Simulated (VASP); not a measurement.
# Na3In (Fm-3m) in VASP: notebook, part 2 of 2

VASP 6.6.1. The steps go on from the part before.

### Step 3. Single point, r2SCAN

This run uses another cell than the first one, of 30.62 Å³/atom, 1.020 times its volume.

File POSCAR:

```
Na3In
1.0
    0.0000000000      3.9416561342      3.9416561342
    3.9416561342      0.0000000000      3.9416561342
    3.9416561342      3.9416561342      0.0000000000
Na In
3 1
Direct
    0.2500000000      0.2500000000      0.2500000000
    0.7500000000      0.7500000000      0.7500000000
    0.5000000000      0.5000000000      0.5000000000
    0.0000000000      0.0000000000      0.0000000000
```

File INCAR.step1:

```
SYSTEM = Na3In
PREC = Accurate ; ENCUT = 520
ISMEAR = 1 ; SIGMA = 0.01
LREAL = .FALSE. ; LASPH = .TRUE.
NELM = 60 ; NBANDS = 25
GGA = PE ; ALGO = Normal
EDIFF = 1E-4 ; LWAVE = .TRUE.
LCHARG = .FALSE.
```

File INCAR.step2:

```
SYSTEM = Na3In
PREC = Accurate ; ENCUT = 520
EDIFF = 1E-7 ; ISMEAR = 1
SIGMA = 0.01 ; LREAL = .FALSE.
LASPH = .TRUE. ; NELM = 60
ALGO = Normal ; ISIF = 2
LWAVE = .FALSE. ; LCHARG = .TRUE.
METAGGA = R2SCAN ; LMIXTAU = .TRUE.
LELF = .TRUE. ; LVHAR = .TRUE.
NBANDS = 25 ; ISTART = 1
```

File KPOINTS:

```
Automatic mesh
0
G
  5 5 5
  0 0 0
```

Potentials or basis: VASP PAW PBE potentials, release 64 (Na_pv, In_d).

Run with:

```sh
$ cat potpaw_PBE.64/Na_pv/POTCAR potpaw_PBE.64/In_d/POTCAR > POTCAR
$ cp INCAR.step1 INCAR
$ mpirun -np 1 vasp_std > vasp.out
$ cp INCAR.step2 INCAR
$ mpirun -np 1 vasp_std > vasp.out
```

OUTCAR:

```text
SYSTEM = Na3In
   PREC = Accurate
   ENCUT = 520
   EDIFF = 1E-7
   ISMEAR = 1
   LREAL = .FALSE.
   LASPH = .TRUE.
   NELM = 60
   ISIF = 2
   METAGGA = R2SCAN
   ISTART = 1

 ion  position               nearest neighbor table
   1  0.250  0.250  0.250-
   2  0.750  0.750  0.750-
   3  0.500  0.500  0.500-
   4  0.000  0.000  0.000-

  LATTYP: Found a face centered cubic cell.
 ALAT       =     7.8833122684

  Lattice vectors:

 A1 = (   0.0000000000,   3.9416561342,   3.9416561342)
 A2 = (   3.9416561342,   0.0000000000,   3.9416561342)
 A3 = (   3.9416561342,   3.9416561342,   0.0000000000)

Analysis of symmetry for initial positions (statically):
=====================================================================
 Subroutine PRICEL returns:
 Original cell was already a primitive cell.

 Routine SETGRP: Setting up the symmetry group for a
 face centered cubic supercell.

 Subroutine GETGRP returns: Found 48 space group operations
 (whereof 48 operations were pure point group operations)
 out of a pool of 48 trial point group operations.

The static configuration has the point symmetry O_h .

Analysis of symmetry for dynamics (positions and initial velocities):
=====================================================================
 Subroutine PRICEL returns:
 Original cell was already a primitive cell.

 Routine SETGRP: Setting up the symmetry group for a
 face centered cubic supercell.

 Subroutine GETGRP returns: Found 48 space group operations
 (whereof 48 operations were pure point group operations)
 out of a pool of 48 trial point group operations.

The dynamic configuration has the point symmetry O_h .

 Subroutine INISYM returns: Found 48 space group operations
 (whereof 48 operations are pure point group operations),
 and found     1 'primitive' translations
[... 99 lines left out ...]
   ISMEAR =     1;   SIGMA  =   0.01  broadening in eV -4-tet -1-fermi 0-gaus
   EFERMI_NEDOS =   21; number of points for ismear=-14 and -15
   IALGO  =     38    algorithm
   IMIX   =      4    mixing-type and parameters
     AMIX     =   0.40;   BMIX     =  1.00
     AMIX_MAG =   1.60;   BMIX_MAG =  1.00
  volume/ion in A,a.u.               =      30.62       206.63
  Fermi-wavevector in a.u.,A,eV,Ry     =   1.067937  2.018109 15.517308  1.140490
  Thomas-Fermi vector in A             =   2.203570
   LORBIT       =      0    0 simple, 1 ext, 2 COOP (PROOUT), +10 PAW based schemes
   METAGGA = R2SCAN    functional components
   LHFCALC =     F    Hartree Fock is set to
   AEXX    =    0.0000 exact exchange contribution
   IVDW    =     0    specifies the selected vdW correction
   LEPSILON=     F    determine dielectric tensor
   LRPA    =     F    only Hartree local field effects (RPA)
 non-spin polarized calculation
 Methfessel and Paxton  Order N= 1 SIGMA  =   0.01
  energy-cutoff  :      520.00
  volume of cell :      122.48
 maximum number of plane-waves:      3324
 NGX is ok and might be reduce to    42
   NGX = 21   NGY = 21   NGZ = 21

 number of electron      33.9999996 magnetization

 Free energy of the ion-electron system (eV)
  ---------------------------------------------------
  ext. energy  EPLUGINS =         0.00000000
  ---------------------------------------------------
  free energy    TOTEN  =       -33.60461537 eV

  energy without entropy =      -33.60384443  energy(sigma->0) =      -33.60435839

 E-fermi :   1.7651     XC(G=0):  -8.1597

 val. band max:        1.7631762484   @ k =  -0.4000   0.4000   0.0000
 cond. band min:       1.7659744769   @ k =   0.4000   0.2000   0.0000
 fundamental gap:      0.0027982284
 Fermi energy:         1.7650508473

 k-point     1 :       0.0000    0.0000    0.0000
  band No.  band energies     occupation
      1     -24.1137      2.00000
      2     -24.1133      2.00000
      3     -24.1133      2.00000
      4     -23.6636      2.00000
      5     -23.6633      2.00000
      6     -23.6633      2.00000
[... 269 lines left out ...]
     24       8.3627      0.00000
     25       9.8702      0.00000

------------------------ aborting loop because EDIFF is reached ----------------------------------------

  FORCE on cell =-STRESS in cart. coord.  units (eV):
  Direction    XX          YY          ZZ          XY          YZ          ZX
  --------------------------------------------------------------------------------------
  -------------------------------------------------------------------------------------
  Total       -0.5330144     -0.5330144     -0.5330144     -0.0000000      0.0000000     -0.0000000
  in kB       -6.9724170     -6.9724170     -6.9724170     -0.0000000      0.0000000     -0.0000000
  external PRESSURE =      -6.9724170 kB  Pullay stress =       0.0000000 kB

 VOLUME and BASIS-vectors are now :
 -----------------------------------------------------------------------------
  energy-cutoff  :      520.00
  volume of cell :      122.48
      direct lattice vectors                 reciprocal lattice vectors
     0.000000000  3.941656134  3.941656134    -0.126850233  0.126850233  0.126850233
     3.941656134  0.000000000  3.941656134     0.126850233 -0.126850233  0.126850233
     3.941656134  3.941656134  0.000000000     0.126850233  0.126850233 -0.126850233

 POSITION                                       TOTAL-FORCE (eV/Angst)
 -----------------------------------------------------------------------------------
      1.97083      1.97083      1.97083        -0.000000      0.000000      0.000000
      5.91248      5.91248      5.91248         0.000000     -0.000000     -0.000000
      3.94166      3.94166      3.94166        -0.000000     -0.000000     -0.000000
      0.00000      0.00000      0.00000        -0.000000     -0.000000     -0.000000
 -----------------------------------------------------------------------------------
    total drift:                               -0.000000     -0.000000      0.000000

  FREE ENERGIE OF THE ION-ELECTRON SYSTEM (eV)
  ---------------------------------------------------
  free  energy   TOTEN  =       -33.6046153740 eV

  energy  without entropy=      -33.6038444318  energy(sigma->0) =      -33.60435839
```

Run time: 4.2 min. Hardware: 1 thread of Intel Xeon 8259CL, shared host; peak memory 0.29 GiB.

Results:

```
Free energy            : -33.6046 eV
Pressure               : -0.7 GPa
Band gap on the k mesh : zero (band 17 reaches 3.01 eV, above the bottom of band 18 at 1.40 eV)
```

Caveat: the PAW data sets were made with another functional, which shifts forces and pressure a little; spin-orbit coupling is left out, which moves the levels of the heavy elements.

### Step 4. Single point, r2SCAN

This run uses another cell than the first one, of 31.21 Å³/atom, 1.039 times its volume.

File POSCAR:

```
Na3In
1.0
    0.0000000000      3.9667629011      3.9667629011
    3.9667629011      0.0000000000      3.9667629011
    3.9667629011      3.9667629011      0.0000000000
Na In
3 1
Direct
    0.2500000000      0.2500000000      0.2500000000
    0.7500000000      0.7500000000      0.7500000000
    0.5000000000      0.5000000000      0.5000000000
    0.0000000000      0.0000000000      0.0000000000
```

File INCAR.step1:

```
PREC = Accurate
ENCUT = 520
ISMEAR = 1
SIGMA = 0.01
LREAL = False
LASPH = True
NELM = 100
NBANDS = 25
GGA = PE
ALGO = Normal
EDIFF = 1E-4
LWAVE = True
LCHARG = False
```

File INCAR.step2:

```
PREC = Accurate
ENCUT = 520
EDIFF = 1E-7
ISMEAR = 1
SIGMA = 0.01
LREAL = False
LASPH = True
NELM = 100
ALGO = Normal
ISIF = 2
LWAVE = False
LCHARG = False
METAGGA = R2SCAN
LMIXTAU = True
NBANDS = 25
ISTART = 1
```

File KPOINTS:

```
regular mesh
0
Gamma
  5 5 5
```

Potentials or basis: VASP PAW PBE potentials, release 64 (Na_pv, In_d).

Run with:

```sh
$ cat potpaw_PBE.64/Na_pv/POTCAR potpaw_PBE.64/In_d/POTCAR > POTCAR
$ cp INCAR.step1 INCAR
$ mpirun -np 1 vasp_std > vasp.out
$ cp INCAR.step2 INCAR
$ mpirun -np 1 vasp_std > vasp.out
```

OUTCAR:

```text
PREC = Accurate
   ENCUT = 520
   EDIFF = 1E-7
   ISMEAR = 1
   LREAL = False
   LASPH = True
   NELM = 100
   ISIF = 2
   METAGGA = R2SCAN
   ISTART = 1

 ion  position               nearest neighbor table
   1  0.250  0.250  0.250-
   2  0.750  0.750  0.750-
   3  0.500  0.500  0.500-
   4  0.000  0.000  0.000-

  LATTYP: Found a face centered cubic cell.
 ALAT       =     7.9335258022

  Lattice vectors:

 A1 = (   0.0000000000,   3.9667629011,   3.9667629011)
 A2 = (   3.9667629011,   0.0000000000,   3.9667629011)
 A3 = (   3.9667629011,   3.9667629011,   0.0000000000)

Analysis of symmetry for initial positions (statically):
=====================================================================
 Subroutine PRICEL returns:
 Original cell was already a primitive cell.

 Routine SETGRP: Setting up the symmetry group for a
 face centered cubic supercell.

 Subroutine GETGRP returns: Found 48 space group operations
 (whereof 48 operations were pure point group operations)
 out of a pool of 48 trial point group operations.

The static configuration has the point symmetry O_h .

Analysis of symmetry for dynamics (positions and initial velocities):
=====================================================================
 Subroutine PRICEL returns:
 Original cell was already a primitive cell.

 Routine SETGRP: Setting up the symmetry group for a
 face centered cubic supercell.

 Subroutine GETGRP returns: Found 48 space group operations
 (whereof 48 operations were pure point group operations)
 out of a pool of 48 trial point group operations.

The dynamic configuration has the point symmetry O_h .

 Subroutine INISYM returns: Found 48 space group operations
 (whereof 48 operations are pure point group operations),
 and found     1 'primitive' translations

----------------------------------------------------------------------------------------

                                     Primitive cell

  volume of cell :     124.8357

  direct lattice vectors                    reciprocal lattice vectors
     0.000000000  3.966762901  3.966762901    -0.126047362  0.126047362  0.126047362
     3.966762901  0.000000000  3.966762901     0.126047362 -0.126047362  0.126047362
     3.966762901  3.966762901  0.000000000     0.126047362  0.126047362 -0.126047362

  length of vectors
     5.609849893  5.609849893  5.609849893     0.218320435  0.218320435  0.218320435

  position of ions in fractional coordinates (direct lattice)
     0.250000000  0.250000000  0.250000000
     0.750000000  0.750000000  0.750000000
     0.500000000  0.500000000  0.500000000
     0.000000000  0.000000000  0.000000000

  ion indices of the primitive-cell ions
   primitive index   ion index
                 1           1
                 2           2
                 3           3
                 4           4

----------------------------------------------------------------------------------------

 KPOINTS: regular mesh

Automatic generation of k-mesh.
 Grid dimensions read from file:
 generate k-points for:    5    5    5

 Generating k-lattice:

  Cartesian coordinates                     Fractional coordinates (reciprocal lattice)
    -0.025209472  0.025209472  0.025209472     0.200000000  0.000000000  0.000000000
     0.025209472 -0.025209472  0.025209472     0.000000000  0.200000000  0.000000000
     0.025209472  0.025209472 -0.025209472     0.000000000  0.000000000  0.200000000

  Length of vectors
     0.043664087  0.043664087  0.043664087

  Shift w.r.t. Gamma in fractional coordinates (k-lattice)
     0.000000000  0.000000000  0.000000000

 Subroutine IBZKPT returns following result:
 ===========================================

 Found     10 irreducible k-points:

 Following reciprocal coordinates:
            Coordinates               Weight
  0.000000  0.000000  0.000000      1.000000
  0.200000  0.000000  0.000000      8.000000
  0.400000  0.000000  0.000000      8.000000
  0.200000  0.200000  0.000000      6.000000
  0.400000  0.200000  0.000000     24.000000
 -0.400000  0.200000  0.000000     24.000000
 -0.200000  0.200000  0.000000     12.000000
  0.400000  0.400000  0.000000      6.000000
 -0.400000  0.400000  0.000000     12.000000
 -0.400000  0.400000  0.200000     24.000000
   k-points           NKPTS =     10   k-points in BZ     NKDIM =     10   number of bands    NBANDS=     25
   number of dos      NEDOS =    301   number of ions     NIONS =      4
   total plane-waves  NPLWV =  74088
   dimension x,y,z NGX =    42 NGY =   42 NGZ =   42
   dimension x,y,z NGXF=    84 NGYF=   84 NGZF=   84
   ions per type =               3   1
   NGX,Y,Z   is equivalent  to a cutoff of  12.45, 12.45, 12.45 a.u.
   NGXF,Y,Z  is equivalent  to a cutoff of  24.89, 24.89, 24.89 a.u.
 SYSTEM =  unknown system
   PREC   = accura    normal or accurate (medium, high low for compatibility)
   ISTART =      1    job   : 0-new  1-cont  2-samecut
   ICHARG =      0    charge: 1-file 2-atom 10-const
   ISPIN  =      1    spin polarized calculation?
   LNONCOLLINEAR =      F non collinear calculations
   LSORBIT =      F    spin-orbit coupling
   LASPH  =      T    aspherical Exc in radial PAW
   ENCUT  =  520.0 eV  38.22 Ry    6.18 a.u.  10.43 10.43 10.43*2*pi/ulx,y,z
   NELM   =    100;   NELMIN=  2; NELMDL=  0     # of ELM steps
   EDIFF  = 0.1E-06   stopping-criterion for ELM
   LREAL  =      F    real-space projection
   EDIFFG = 0.1E-05   stopping-criterion for IOM
   NSW    =      0    number of steps for IOM
   IBRION =     -1    ionic relax: 0-MD 1-quasi-New 2-CG
   NFREE  =      0    steps in history (QN), initial steepest desc. (CG)
   ISIF   =      2    stress and relaxation
   ISYM   =      2    0-nonsym 1-usesym 2-fastsym
   POTIM  = 0.5000    time-step for ionic-motion
   TEBEG  =    0.0;   TEEND  =   0.0 temperature during run
   PSTRESS=    0.0 pullay stress
   NELECT =      34.0000    total number of electrons
   NUPDOWN=      -1.0000    fix difference up-down
   EMIN   =  10.00;   EMAX   =-10.00  energy-range for DOS
   EFERMI =   0.00;   METHOD = LEGACY
   ISMEAR =     1;   SIGMA  =   0.01  broadening in eV -4-tet -1-fermi 0-gaus
   EFERMI_NEDOS =   21; number of points for ismear=-14 and -15
   IALGO  =     38    algorithm
   IMIX   =      4    mixing-type and parameters
     AMIX     =   0.40;   BMIX     =  1.00
     AMIX_MAG =   1.60;   BMIX_MAG =  1.00
  volume/ion in A,a.u.               =      31.21       210.61
  Fermi-wavevector in a.u.,A,eV,Ry     =   1.061178  2.005336 15.321503  1.126099
  Thomas-Fermi vector in A             =   2.196585
   LORBIT       =      0    0 simple, 1 ext, 2 COOP (PROOUT), +10 PAW based schemes
   METAGGA = R2SCAN    functional components
   LHFCALC =     F    Hartree Fock is set to
   AEXX    =    0.0000 exact exchange contribution
   IVDW    =     0    specifies the selected vdW correction
   LEPSILON=     F    determine dielectric tensor
   LRPA    =     F    only Hartree local field effects (RPA)
 non-spin polarized calculation
 Methfessel and Paxton  Order N= 1 SIGMA  =   0.01
  energy-cutoff  :      520.00
  volume of cell :      124.84
 maximum number of plane-waves:      3383
 NGX is ok and might be reduce to    42
   NGX = 21   NGY = 21   NGZ = 21

 number of electron      33.9999974 magnetization

 Free energy of the ion-electron system (eV)
  ---------------------------------------------------
  ext. energy  EPLUGINS =         0.00000000
  ---------------------------------------------------
  free energy    TOTEN  =       -33.59241040 eV

  energy without entropy =      -33.59160295  energy(sigma->0) =      -33.59214125

 E-fermi :   1.6816     XC(G=0):  -8.0929

 val. band max:        1.6813271928   @ k =   0.4000   0.2000   0.0000
 cond. band min:       1.6822874789   @ k =  -0.4000   0.4000   0.0000
 fundamental gap:      0.0009602860
 Fermi energy:         1.6816469233

 k-point     1 :       0.0000    0.0000    0.0000
  band No.  band energies     occupation
      1     -24.2159      2.00000
      2     -24.2156      2.00000
      3     -24.2156      2.00000
      4     -23.7671      2.00000
      5     -23.7667      2.00000
      6     -23.7667      2.00000
[... 17 lines left out ...]
     24       7.1049      0.00000
     25       7.3209      0.00000
[... 229 lines left out ...]
      3     -24.2157      2.00000
      4     -23.7680      2.00000
      5     -23.7672      2.00000
      6     -23.7635      2.00000
[... 17 lines left out ...]
     24       8.1891      0.00000
     25       9.6986      0.00000

------------------------ aborting loop because EDIFF is reached ----------------------------------------

  FORCE on cell =-STRESS in cart. coord.  units (eV):
  Direction    XX          YY          ZZ          XY          YZ          ZX
  --------------------------------------------------------------------------------------
  -------------------------------------------------------------------------------------
  Total       -0.7135919     -0.7135919     -0.7135919     -0.0000000      0.0000000      0.0000000
  in kB       -9.1584458     -9.1584458     -9.1584458     -0.0000000      0.0000000      0.0000000
  external PRESSURE =      -9.1584458 kB  Pullay stress =       0.0000000 kB

 VOLUME and BASIS-vectors are now :
 -----------------------------------------------------------------------------
  energy-cutoff  :      520.00
  volume of cell :      124.84
      direct lattice vectors                 reciprocal lattice vectors
     0.000000000  3.966762901  3.966762901    -0.126047362  0.126047362  0.126047362
     3.966762901  0.000000000  3.966762901     0.126047362 -0.126047362  0.126047362
     3.966762901  3.966762901  0.000000000     0.126047362  0.126047362 -0.126047362

 POSITION                                       TOTAL-FORCE (eV/Angst)
 -----------------------------------------------------------------------------------
      1.98338      1.98338      1.98338        -0.000000     -0.000000      0.000000
      5.95014      5.95014      5.95014         0.000000      0.000000     -0.000000
      3.96676      3.96676      3.96676         0.000000      0.000000      0.000000
      0.00000      0.00000      0.00000         0.000000      0.000000      0.000000
 -----------------------------------------------------------------------------------
    total drift:                               -0.000000     -0.000000      0.000000

  FREE ENERGIE OF THE ION-ELECTRON SYSTEM (eV)
  ---------------------------------------------------
  free  energy   TOTEN  =       -33.5924104035 eV

  energy  without entropy=      -33.5916029523  energy(sigma->0) =      -33.59214125
```

Wall time 4.9 min (1 thread of Intel Xeon 8259CL, shared host); peak memory 0.29 GiB.

What came out:

```yaml
Free_energy: -33.5924 eV
Pressure: -0.9 GPa
Band_gap_on_the_k_mesh: zero (band 17 reaches 2.91 eV, above the bottom of band 18 at 1.32 eV)
```

Caveat: the PAW data sets were made with another functional, which shifts forces and pressure a little; spin-orbit coupling is left out, which moves the levels of the heavy elements.

### Step 5. The runs side by side

| cell | gap on the mesh (eV) | pressure (GPa) |
| --- | --- | --- |
| a = 5.538 Å, angles 60.0°, 4 atoms | none | -0.4 |
| a = 5.574 Å, angles 60.0°, 4 atoms | none | -0.7 |
| a = 5.610 Å, angles 60.0°, 4 atoms | none | -0.9 |

Alike in all rows: task single point; level r2SCAN; potentials or basis VASP PAW PBE potentials, release 64 (Na_pv, In_d); no spin polarisation; k mesh 5 × 5 × 5; cutoff (eV) 520; smearing methfessel-paxton 0.01 eV.

Caveats: the PAW data sets were made with another functional, which shifts forces and pressure a little; spin-orbit coupling is left out, which moves the levels of the heavy elements.

Absolute energies hang on the potentials; compare differences alone.
